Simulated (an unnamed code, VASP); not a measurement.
# Cross-check of GeSe between VASP and the unnamed code, part 2 of 2

Aim: how closely do two programs agree when they are given the same cell, functional and k mesh? Of the first pair: The structure shown is the start of the unnamed-code relaxation below; VASP solves that cell, so the two are compared at the walk's first step.

VASP 6.6.1 and the unnamed code.

So far: The starting structure; the unnamed code: relaxation, PBE; VASP: single point, PBE, start cell, pair 1.

## Step 3: VASP: single point, PBE, start cell, pair 1 (continued)

Level of this step: PBE; plane waves and PAW (Se, Ge_d) (VASP).

Numbers of over 12 decimals in the logs are rounded to 6 here.

From OUTCAR (step 3):

```text
ion  position               nearest neighbor table
   1  0.000  0.000  0.282-   3 2.54   4 2.58   4 2.58
   2  0.500  0.500  0.357-   4 2.54   3 2.58   3 2.58
   3  0.891  0.000  0.367-   1 2.54   2 2.58   2 2.58
   4  0.391  0.500  0.272-   2 2.54   1 2.58   1 2.58

  LATTYP: Found a simple orthorhombic cell.
 ALAT       =     3.8200000000
 B/A-ratio  =     1.1465968586
 C/A-ratio  =     7.6878638743

 Subroutine GETGRP returns: Found  4 space group operations
 (whereof  2 operations were pure point group operations)

The static configuration has the point symmetry C_1h.
 The point group associated with its full space group is C_2v.

 Found     16 irreducible k-points:

   k-points           NKPTS =     16   k-points in BZ     NKDIM =     16   number of bands    NBANDS=     26

   dimension x,y,z NGX =    30 NGY =   28 NGZ =  196
   dimension x,y,z NGXF=    60 NGYF=   56 NGZF=  392

   ENCUT  =  410.0 eV  30.13 Ry    5.49 a.u.   7.23  6.31 48.49*2*pi/ulx,y,z

   NELECT =      40.0000    total number of electrons

 k-points in reciprocal lattice and weights: Automatic mesh
   0.00000000  0.00000000  0.00000000       0.024
   0.16666667  0.00000000  0.00000000       0.048
   0.33333333  0.00000000  0.00000000       0.048
   0.50000000  0.00000000  0.00000000       0.024
   0.00000000  0.14285714  0.00000000       0.048
   0.16666667  0.14285714  0.00000000       0.095
   0.33333333  0.14285714  0.00000000       0.095
   0.50000000  0.14285714  0.00000000       0.048
   0.00000000  0.28571429  0.00000000       0.048
[...]
0.33333333  0.42857143  0.00000000       0.095
   0.50000000  0.42857143  0.00000000       0.048

 dipolmoment           0.000000      0.000000      0.000004 electrons x Angstroem

 average (electrostatic) potential at core
       1 -61.0838       2 -61.0838       3 -81.9906       4 -81.9906

 E-fermi :  -2.3324

 k-point     1 :       0.0000    0.0000    0.0000
  band No.  band energies     occupation
    ...
     16      -6.4640      2.00000
     17      -5.9057      2.00000
     18      -4.6066      2.00000
     19      -4.3976      2.00000
     20      -2.9254      1.99999
     21      -1.7638      0.00002
     22      -0.1682      0.00000
     23       0.3702      0.00000
     24       1.0619      0.00000
     25       1.1865      0.00000
    ...

 k-point     2 :       0.1667    0.0000    0.0000
  band No.  band energies     occupation
    ...
     16      -5.9737      2.00000
     17      -5.7502      2.00000
     18      -4.3695      2.00000
     19      -3.9845      2.00000
     20      -3.3749      2.00000
     21      -1.4429      0.00000
     22      -0.2497      0.00000
     23       0.0389      0.00000
     24       0.6533      0.00000
     25       1.2480      0.00000
    ...

 k-point     3 :       0.3333    0.0000    0.0000
  band No.  band energies     occupation
    ...
     16      -5.3242      2.00000
     17      -5.1061      2.00000
     18      -4.4212      2.00000
     19      -4.0798      2.00000
     20      -2.9734      1.99999
     21      -1.3414      0.00000
     22      -0.7776      0.00000
     23      -0.0198      0.00000
     24      -0.0058      0.00000
     25       0.9542      0.00000
    ...

  Total        1.4270707      1.6995596      0.3625216      0.0000000      0.0000000      0.0000000
  in kB        4.6531769      5.5416676      1.1820556      0.0000000      0.0000000      0.0000000
  external PRESSURE =       3.7923000 kB  Pullay stress =       0.0000000 kB

  energy-cutoff  :      410.00
  volume of cell :      491.37
      direct lattice vectors                 reciprocal lattice vectors
     4.380000000  0.000000000  0.000000000     0.228310502  0.000000000  0.000000000
     0.000000000  3.820000000  0.000000000     0.000000000  0.261780105  0.000000000
     0.000000000  0.000000000 29.367640000     0.000000000  0.000000000  0.034051085

 POSITION                                       TOTAL-FORCE (eV/Angst)
 -----------------------------------------------------------------------------------
      0.00000      0.00000      8.29133        -0.113024      0.000000     -0.230935
      2.19000      1.91000     10.49249        -0.113024      0.000000      0.230935
      3.90258      0.00000     10.78382         0.113024      0.000000     -0.007928
      1.71258      1.91000      8.00000         0.113024      0.000000      0.007928
 -----------------------------------------------------------------------------------
    total drift:                                0.001010      0.000000      0.000178

  FREE ENERGIE OF THE ION-ELECTRON SYSTEM (eV)
  ---------------------------------------------------
  free  energy   TOTEN  =       -16.7415849667 eV

  energy  without entropy=      -16.7415841579  energy(sigma->0) =      -16.74158456

 vacuum level on the upper side and lower side of the slab         1.648         1.648

 total charge
# of ion       s       p       d       tot
------------------------------------------
    1        1.471   2.328   0.033   3.833
    2        1.471   2.328   0.033   3.833
    3        1.317   0.815  10.020  12.152
    4        1.317   0.815  10.020  12.152
--------------------------------------------------
tot          5.576   6.286  20.107  31.970

[... 3 further parts left out ...]
```

## Step 4: Differences

Known differences besides the potentials themselves: the unnamed code cuts the interaction across the vacuum, VASP repeats the sheet with a dipole correction (LDIPOL); the data sets hold 60 valence electrons in the unnamed code (on its default PAW (the set named soft_2) files) and 40 in VASP; the cutoff is 420 eV in the unnamed code and 410 eV in VASP. Total energies have different zeros and are not compared.

Forces (eV/Å; atoms numbered as in POSCAR):

```
atom        unnamed x, y, z           VASP x, y, z
 Se1  -0.100, 0.000, -0.219  -0.113, 0.000, -0.231
 Se2   -0.100, 0.000, 0.219   -0.113, 0.000, 0.231
 Ge3   0.100, 0.000, -0.025   0.113, 0.000, -0.008
 Ge4    0.100, 0.000, 0.025    0.113, 0.000, 0.008
```

The forces differ by 11 meV/Å r.m.s., which is 9.8 % of the r.m.s. force of 0.115 eV/Å (both taken over all components). Where the cell holds vacuum, a pressure given here is an average over it and none of the material.

## Step 5: unnamed code: relaxation, PBE

This run makes the geometry at which the two programs are then compared.

The structure compared here is the end of the unnamed-code relaxation.

This is the run of step 2 again, met here at its other cell.

## Step 6: VASP: single point, PBE, relaxed cell, pair 2

The same cell, functional, mesh and smearing now go to VASP, with its own data sets.

INCAR

```
SYSTEM = GeSe
PREC = Accurate
ENCUT = 410
EDIFF = 1E-06
NELM = 120
ISMEAR = -1
SIGMA = 0.05
LREAL = .FALSE.
ALGO = Normal
GGA = PE
NBANDS = 26
LORBIT = 11
LWAVE = .FALSE.
LCHARG = .FALSE.
ISIF = 2
LDIPOL = .TRUE.
IDIPOL = 3
DIPOL = 0.5 0.5 0.32
LVHAR = .TRUE.
LASPH = .TRUE.
GGA_COMPAT = .FALSE.
EFERMI = MIDGAP
NELMDL = -8
KPAR = 2
```

POSCAR

```
GeSe
1.0
    4.2774054365      0.0000000000      0.0000000000
    0.0000000000      3.9740458090      0.0000000000
    0.0000000000      0.0000000000     29.3676399563
Se Ge
2 2
Direct
    0.9887265873      0.0000000000      0.2754712466
    0.4887265873      0.5000000000      0.3641382021
    0.9022734127      0.0000000000      0.3610027155
    0.4022734127      0.5000000000      0.2786067332
```

KPOINTS

```
Automatic mesh
0
Gamma
6 7 1
0 0 0
```

PAW data sets: Se and Ge_d (PBE family, release 64).

The run is started by

```bash
$ mpirun -np 2 vasp_std
```

Output:

```text
[... set-up lines as in an earlier step ...]
 entering main loop
       N       E                     dE             d eps       ncg     rms          rms(c)
DAV:   1     0.268164162676E+03    0.26816E+03   -0.16419E+04   968   0.127E+03
DAV:   2     0.215931332444E+02   -0.24657E+03   -0.24177E+03  1154   0.261E+02
DAV:   3    -0.156446838629E+02   -0.37238E+02   -0.37125E+02  1190   0.121E+02
DAV:   4    -0.170389214610E+02   -0.13942E+01   -0.13890E+01  1074   0.287E+01
[...]
DAV:  22    -0.168406719270E+02   -0.68883E-05   -0.15231E-07   766   0.151E-03    0.255E-04
DAV:  23    -0.168406791567E+02   -0.72298E-05   -0.24856E-07   674   0.141E-03    0.192E-04
DAV:  24    -0.168406800631E+02   -0.90640E-06   -0.12688E-08   714   0.621E-04
   1 F= -.16840680E+02 E0= -.16840680E+02  d E =-.179744E-06
```

Parts of OUTCAR (step 6):

```text
  Total       -0.0726746     -0.0823350     -0.0489966      0.0000000      0.0000000      0.0000000
  in kB       -0.2332442     -0.2642487     -0.1572511      0.0000000      0.0000000      0.0000000
  external PRESSURE =      -0.2182480 kB  Pullay stress =       0.0000000 kB

 POSITION                                       TOTAL-FORCE (eV/Angst)
 -----------------------------------------------------------------------------------
      4.22918      0.00000      8.08994        -0.009382      0.000000     -0.015072
      2.09048      1.98702     10.69388        -0.009382      0.000000      0.015072
      3.85939      0.00000     10.60180         0.009382      0.000000      0.016494
      1.72069      1.98702      8.18202         0.009382      0.000000     -0.016494
 -----------------------------------------------------------------------------------
    total drift:                               -0.000012      0.000000      0.000186

  FREE ENERGIE OF THE ION-ELECTRON SYSTEM (eV)
  ---------------------------------------------------
  free  energy   TOTEN  =       -16.8406800631 eV

  energy  without entropy=      -16.8406798834  energy(sigma->0) =      -16.84067997

[... 1 part as in an earlier step ...]

[... 2 further parts left out ...]
[key lines of the parts left out:]
E-fermi :  -2.4005
```

## Step 7: Comparison

What differs besides the data sets and the points named for the pairs above, as far as they apply: the data sets hold 60 valence electrons in the unnamed code (on its default PAW (the set named soft_2) files) and 40 in VASP. Total energies have different zeros and are not compared.

Both answers:

```
              quantity  unnamed  VASP  difference
gap on the k mesh (eV)   1.359  1.357      +0.003
```

The largest component of a force difference here is 16 meV/Å. A gap on the mesh is an upper bound, since the band edges may lie between its points. Where the cell holds vacuum, a pressure given here is an average over it and none of the material.

## Step 8: Summary of results

| Item | Value |
| --- | --- |
| r.m.s. force difference (single point, PBE, start cell, pair 1) | 11 meV/Å |
| difference in gap on the k mesh (single point, PBE, relaxed cell, pair 2) | 0.0025 eV |
| r.m.s. force difference (single point, PBE, relaxed cell, pair 2) | 11 meV/Å |

In words: The r.m.s. force difference is 11 meV/Å (single point, PBE, start cell, pair 1), within the 12 meV/Å picked in this series as the mark of a large difference. The data sets hold unlike numbers of valence electrons (60 in the unnamed code and 40 in VASP), so part of the differences may come from the potentials. Such differences can come from data sets, numerical settings and the points named under the comparisons, not from the functional's error against experiment.

[Lines on the potential files, build, host, timing and source positions are cut from VASP's logs without a mark.]

[Logs are printed without paths, hosts, clocks, repeated set-up lines and the standing remarks that a program may print on its own settings, such as how far it seeks lower states.]

[Hosts, paths, dates, database ids (printed as entryN), source tags and the programs' standing remarks are cut or masked in the printed files.]

[VASP runs that did not converge can be left out without a line of their own.]
